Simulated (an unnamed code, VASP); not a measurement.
**One calculation of Si, two programs**

```
Si
1.0
     3.99468    0.00000    0.00000
    -1.99734    3.45949    0.00000
     0.00000    0.00000    5.91532
Si
4
Direct
  0.33333 0.66667 0.05351
  0.66667 0.33333 0.55351
  0.33333 0.66667 0.44649
  0.66667 0.33333 0.94649
```

Alike in both runs: task single point; functional PBE; k mesh 12 × 12 × 6; occupations gaussian, width 0.05 eV; no spin polarisation.

|  | VASP | unnamed code |
| --- | --- | --- |
| version | VASP 6.6.1 | unnamed code |
| potentials or method | VASP PAW PBE potentials, release 64 (Si), cutoff 520 eV | scalar-relativistic, plane waves, PAW |
| valence electrons in the cell | 16 | 16 |

```csv
,VASP,unnamed code,unnamed code less VASP
gap on the k mesh at the Fermi level (eV),none,none,-
pressure (GPa),0.1,0.2,+0.06
"traceless stress, the component that is largest in VASP (GPa)",11.47,11.43,-0.040
rms of the force components (eV/Å),0.093,0.091,-0.0021
```

Atom by atom the forces differ by 0.002 eV/Å (rms over components). A gap of «none» marks a metal or a gap that the smearing closes.

How long it took:

- unnamed code: 3.9 s of wall time on 2 threads of an Arm Neoverse N1, started by `dft run input.yaml --threads 2 --pin off --max-ram 4096MiB --backend cpu --events-out ev --progress --plain --runs-dir out`.

Each run was timed once on a host shared with other jobs, which can slow it. A time includes anything else that the run computed. The unnamed code was a development build.
